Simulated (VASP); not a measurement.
# CsGeBr3 (CsGeBr3 (R3m)) (R3m) in VASP: single point with LDA

Aim: the single point of CsGeBr3 (CsGeBr3 (R3m)) with LDA.

Everything below comes from runs of VASP 6.6.1. Logs are shortened: lines on timing, memory, paths and dates and some standing lists are left out, and cuts for length are marked.

## 1. The cell of the first run

The typed cell holds 5 atoms: a = 5.373 Å, b = 5.373 Å, c = 5.373 Å, α = 90.00°, β = 90.00°, γ = 90.00°.

## 2. Single point, LDA

Input file INCAR:

```
ALGO = Normal ; EDIFF = 1E-6
ENCUT = 520 ; GGA = CA
ISIF = 2 ; ISMEAR = -1
LASPH = True ; LCHARG = False
LREAL = False ; LWAVE = False
NBANDS = 30 ; NELM = 100
PREC = Accurate ; SIGMA = 0.01
```

Input file KPOINTS:

```
k-points
0
Gamma
  5 5 5
```

Input file POSCAR:

```
CsGeBr3
1.0
    3.7994968134      2.1936405080      3.1024803809
   -3.7994968134      2.1936405080      3.1024803809
    0.0000000000     -4.3872810160      3.1024803809
Cs Ge Br
1 1 3
Direct
    0.0036456983      0.0036456983      0.0036456983
    0.5031568177      0.5031568177      0.5031568177
    0.0038095149      0.5036939845      0.5036939845
    0.5036939845      0.5036939845      0.0038095149
    0.5036939845      0.0038095149      0.5036939845
```

Potentials or basis: VASP PAW LDA potentials, release 64 (Cs_sv, Ge_d, Br).

Launch:

```
$ cat potpaw_LDA.64/Cs_sv/POTCAR potpaw_LDA.64/Ge_d/POTCAR potpaw_LDA.64/Br/POTCAR > POTCAR
$ mpirun -np 1 vasp_std > vasp.out
```

OUTCAR:

```text
EDIFF = 1E-6
   ENCUT = 520
   GGA = CA
   ISIF = 2
   ISMEAR = -1
   LASPH = True
   LREAL = False
   NELM = 100
   PREC = Accurate

 ion  position               nearest neighbor table
   1  0.004  0.004  0.004-
   2  0.503  0.503  0.503-   4 2.68   3 2.68   5 2.68   4 2.69   3 2.69   5 2.69
   3  0.004  0.504  0.504-   2 2.68   2 2.69
   4  0.504  0.504  0.004-   2 2.68   2 2.69
   5  0.504  0.004  0.504-   2 2.68   2 2.69

  LATTYP: Found a trigonal (rhomboedric) cell.
 ALAT       =     5.3734178348
 COS(alpha) =     0.0000438863

  Lattice vectors:

 A1 = (   3.7994968134,   2.1936405080,   3.1024803809)
 A2 = (  -3.7994968134,   2.1936405080,   3.1024803809)
 A3 = (   0.0000000000,  -4.3872810160,   3.1024803809)

Analysis of symmetry for initial positions (statically):
=====================================================================
 Subroutine PRICEL returns:
 Original cell was already a primitive cell.

 Routine SETGRP: Setting up the symmetry group for a
 trigonal (rhombohedral) supercell.

 Subroutine GETGRP returns: Found  6 space group operations
 (whereof  6 operations were pure point group operations)
 out of a pool of 12 trial point group operations.

The static configuration has the point symmetry C_3v.

Analysis of symmetry for dynamics (positions and initial velocities):
=====================================================================
 Subroutine PRICEL returns:
 Original cell was already a primitive cell.

 Routine SETGRP: Setting up the symmetry group for a
 trigonal (rhombohedral) supercell.

 Subroutine GETGRP returns: Found  6 space group operations
 (whereof  6 operations were pure point group operations)
 out of a pool of 12 trial point group operations.

The dynamic configuration has the point symmetry C_3v.

 Subroutine INISYM returns: Found  6 space group operations
 (whereof  6 operations are pure point group operations),
 and found     1 'primitive' translations

----------------------------------------------------------------------------------------

                                     Primitive cell

  volume of cell :     155.1500

  direct lattice vectors                    reciprocal lattice vectors
     3.799496813  2.193640508  3.102480381     0.131596373  0.075977201  0.107440916
    -3.799496813  2.193640508  3.102480381    -0.131596373  0.075977201  0.107440916
     0.000000000 -4.387281016  3.102480381     0.000000000 -0.151954403  0.107440916

  length of vectors
     5.373417835  5.373417835  5.373417835     0.186101292  0.186101292  0.186101292

  position of ions in fractional coordinates (direct lattice)
     0.003645698  0.003645698  0.003645698
     0.503156818  0.503156818  0.503156818
     0.003809515  0.503693985  0.503693985
     0.503693985  0.503693985  0.003809515
     0.503693985  0.003809515  0.503693985

  ion indices of the primitive-cell ions
   primitive index   ion index
                 1           1
                 2           2
                 3           3
                 4           4
                 5           5

----------------------------------------------------------------------------------------

 KPOINTS: k-points

Automatic generation of k-mesh.
 Grid dimensions read from file:
 generate k-points for:    5    5    5

 Generating k-lattice:

  Cartesian coordinates                     Fractional coordinates (reciprocal lattice)
     0.026319275  0.015195440  0.021488183     0.200000000  0.000000000 -0.000000000
    -0.026319275  0.015195440  0.021488183     0.000000000  0.200000000 -0.000000000
     0.000000000 -0.030390881  0.021488183    -0.000000000 -0.000000000  0.200000000

  Length of vectors
     0.037220258  0.037220258  0.037220258

  Shift w.r.t. Gamma in fractional coordinates (k-lattice)
     0.000000000  0.000000000  0.000000000

 Subroutine IBZKPT returns following result:
 ===========================================

 Found     19 irreducible k-points:

 Following reciprocal coordinates:
            Coordinates               Weight
  0.000000  0.000000  0.000000      1.000000
  0.200000  0.000000  0.000000      6.000000
  0.400000 -0.000000  0.000000      6.000000
  0.200000  0.200000  0.000000      6.000000
  0.400000  0.200000  0.000000     12.000000
 -0.400000  0.200000  0.000000     12.000000
[... 11 lines left out ...]
  0.400000  0.400000  0.400000      2.000000
 -0.400000  0.400000  0.400000      6.000000
   k-points           NKPTS =     19   k-points in BZ     NKDIM =     19   number of bands    NBANDS=     30
   number of dos      NEDOS =    301   number of ions     NIONS =      5
   total plane-waves  NPLWV =  64000
   dimension x,y,z NGX =    40 NGY =   40 NGZ =   40
   dimension x,y,z NGXF=    80 NGYF=   80 NGZF=   80
   ions per type =               1   1   3
   NGX,Y,Z   is equivalent  to a cutoff of  12.38, 12.38, 12.38 a.u.
   NGXF,Y,Z  is equivalent  to a cutoff of  24.75, 24.75, 24.75 a.u.
 SYSTEM =  unknown system
   PREC   = accura    normal or accurate (medium, high low for compatibility)
   ISTART =      0    job   : 0-new  1-cont  2-samecut
   ICHARG =      2    charge: 1-file 2-atom 10-const
   ISPIN  =      1    spin polarized calculation?
   LNONCOLLINEAR =      F non collinear calculations
   LSORBIT =      F    spin-orbit coupling
   LASPH  =      T    aspherical Exc in radial PAW
   ENCUT  =  520.0 eV  38.22 Ry    6.18 a.u.   9.99  9.99  9.99*2*pi/ulx,y,z
   NELM   =    100;   NELMIN=  2; NELMDL= -5     # of ELM steps
   EDIFF  = 0.1E-05   stopping-criterion for ELM
   LREAL  =      F    real-space projection
   EDIFFG = 0.1E-04   stopping-criterion for IOM
   NSW    =      0    number of steps for IOM
   IBRION =     -1    ionic relax: 0-MD 1-quasi-New 2-CG
   NFREE  =      0    steps in history (QN), initial steepest desc. (CG)
   ISIF   =      2    stress and relaxation
   ISYM   =      2    0-nonsym 1-usesym 2-fastsym
   POTIM  = 0.5000    time-step for ionic-motion
   TEBEG  =    0.0;   TEEND  =   0.0 temperature during run
   PSTRESS=    0.0 pullay stress
   NELECT =      44.0000    total number of electrons
   NUPDOWN=      -1.0000    fix difference up-down
   EMIN   =  10.00;   EMAX   =-10.00  energy-range for DOS
   EFERMI =   0.00;   METHOD = LEGACY
   ISMEAR =    -1;   SIGMA  =   0.01  broadening in eV -4-tet -1-fermi 0-gaus
   EFERMI_NEDOS =   21; number of points for ismear=-14 and -15
   IALGO  =     38    algorithm
   IMIX   =      4    mixing-type and parameters
     AMIX     =   0.40;   BMIX     =  1.00
     AMIX_MAG =   1.60;   BMIX_MAG =  1.00
  volume/ion in A,a.u.               =      31.03       209.40
  Fermi-wavevector in a.u.,A,eV,Ry     =   1.075578  2.032547 15.740136  1.156867
  Thomas-Fermi vector in A             =   2.211438
   LORBIT       =      0    0 simple, 1 ext, 2 COOP (PROOUT), +10 PAW based schemes
   GGA     = CA    functional components
   LHFCALC =     F    Hartree Fock is set to
   AEXX    =    0.0000 exact exchange contribution
   IVDW    =     0    specifies the selected vdW correction
   LEPSILON=     F    determine dielectric tensor
   LRPA    =     F    only Hartree local field effects (RPA)
 non-spin polarized calculation
  energy-cutoff  :      520.00
  volume of cell :      155.15
 maximum number of plane-waves:      4192
   NGX = 19   NGY = 19   NGZ = 19

 number of electron      44.0000003 magnetization

 Free energy of the ion-electron system (eV)
  ---------------------------------------------------
  ext. energy  EPLUGINS =         0.00000000
  ---------------------------------------------------
  free energy    TOTEN  =       -18.27025833 eV

  energy without entropy =      -18.27025833  energy(sigma->0) =      -18.27025833

 E-fermi :   1.9590     XC(G=0):  -9.0122

 val. band max:        1.7400192058   @ k =   0.4000   0.4000   0.4000
 cond. band min:       3.6966270892   @ k =   0.4000   0.4000   0.4000
 fundamental gap:      1.9566078834
 Fermi energy:         1.9589695665

 k-point     1 :       0.0000    0.0000    0.0000
  band No.  band energies     occupation
      1     -22.7572      2.00000
      2     -22.7572      2.00000
      3     -22.7370      2.00000
      4     -22.7370      2.00000
      5     -22.7370      2.00000
      6     -18.8392      2.00000
[... 22 lines left out ...]
     29       8.4431      0.00000
     30       8.4433      0.00000

 k-point     2 :       0.2000    0.0000    0.0000
  band No.  band energies     occupation
      1     -22.7572      2.00000
      2     -22.7565      2.00000
      3     -22.7371      2.00000
      4     -22.7371      2.00000
      5     -22.7370      2.00000
      6     -18.8369      2.00000
[... 22 lines left out ...]
     29       7.0594      0.00000
     30       8.3331      0.00000

 k-point     3 :       0.4000   -0.0000    0.0000
  band No.  band energies     occupation
      1     -22.7572      2.00000
      2     -22.7554      2.00000
      3     -22.7371      2.00000
      4     -22.7371      2.00000
      5     -22.7370      2.00000
      6     -18.8331      2.00000
[... 22 lines left out ...]
     29       7.8945      0.00000
     30       8.2137      0.00000

 k-point     4 :       0.2000    0.2000    0.0000
  band No.  band energies     occupation
      1     -22.7568      2.00000
      2     -22.7561      2.00000
      3     -22.7371      2.00000
      4     -22.7371      2.00000
      5     -22.7371      2.00000
      6     -18.8348      2.00000
[... 451 lines left out ...]
     29       8.1570      0.00000
     30       8.5536      0.00000

 k-point    18 :       0.4000    0.4000    0.4000
  band No.  band energies     occupation
      1     -22.7545      2.00000
      2     -22.7545      2.00000
      3     -22.7372      2.00000
      4     -22.7372      2.00000
      5     -22.7372      2.00000
      6     -18.8246      2.00000
[... 22 lines left out ...]
     29       7.5812      0.00000
     30       8.8170      0.00000

 k-point    19 :      -0.4000    0.4000    0.4000
  band No.  band energies     occupation
      1     -22.7545      2.00000
      2     -22.7545      2.00000
      3     -22.7372      2.00000
      4     -22.7372      2.00000
      5     -22.7372      2.00000
      6     -18.8246      2.00000
[... 22 lines left out ...]
     29       7.5815      0.00000
     30       8.8172      0.00000

------------------------ aborting loop because EDIFF is reached ----------------------------------------

  FORCE on cell =-STRESS in cart. coord.  units (eV):
  Direction    XX          YY          ZZ          XY          YZ          ZX
  --------------------------------------------------------------------------------------
  -------------------------------------------------------------------------------------
  Total        0.0516649      0.0516649      0.0514466      0.0000000      0.0000000     -0.0000000
  in kB        0.5335240      0.5335240      0.5312705      0.0000000      0.0000000     -0.0000000
  external PRESSURE =       0.5327728 kB  Pullay stress =       0.0000000 kB

 VOLUME and BASIS-vectors are now :
 -----------------------------------------------------------------------------
  energy-cutoff  :      520.00
  volume of cell :      155.15
      direct lattice vectors                 reciprocal lattice vectors
     3.799496813  2.193640508  3.102480381     0.131596373  0.075977201  0.107440916
    -3.799496813  2.193640508  3.102480381    -0.131596373  0.075977201  0.107440916
     0.000000000 -4.387281016  3.102480381     0.000000000 -0.151954403  0.107440916

 POSITION                                       TOTAL-FORCE (eV/Angst)
 -----------------------------------------------------------------------------------
      0.00000      0.00000      0.03393        -0.000000      0.000000     -0.001026
      0.00000      0.00000      4.68310        -0.000000      0.000000      0.004781
     -1.89931     -1.09657      3.13722        -0.000834     -0.000482     -0.001252
      0.00000      2.19313      3.13722        -0.000000      0.000963     -0.001252
      1.89931     -1.09657      3.13722         0.000834     -0.000482     -0.001252
 -----------------------------------------------------------------------------------
    total drift:                                0.000000      0.000007      0.002944

  FREE ENERGIE OF THE ION-ELECTRON SYSTEM (eV)
  ---------------------------------------------------
  free  energy   TOTEN  =       -18.2702583293 eV

  energy  without entropy=      -18.2702583293  energy(sigma->0) =      -18.27025833
```

Wall time 37 s (1 thread of Intel Xeon 6975P-C (Granite Rapids), shared host); peak memory 0.25 GiB.

Results:

* Free energy: -18.2703 eV
* Pressure: 0.1 GPa
* Largest force: 0.005 eV/Å
* Band gap on the k mesh: 1.96 eV, direct

Forces on the atoms (eV/Å):
```
Cs   0.000  0.000 -0.001
Ge   0.000  0.000  0.005
Br  -0.001  0.000 -0.001
Br   0.000  0.001 -0.001
Br   0.001  0.000 -0.001
```

Levels at points of the mesh, in eV from the valence-band top:
| k point | band 19 | band 20 | band 21 | band 22 | band 23 | band 24 | band 25 | band 26 |
| --- | --- | --- | --- | --- | --- | --- | --- | --- |
| (0.00, 0.00, 0.00) | -1.97 | -1.63 | -1.63 | -1.63 | 3.61 | 4.09 | 4.09 | 4.82 |

Caveat: spin-orbit coupling is left out, which moves the levels of the heavy elements. A k mesh can miss the band edges.
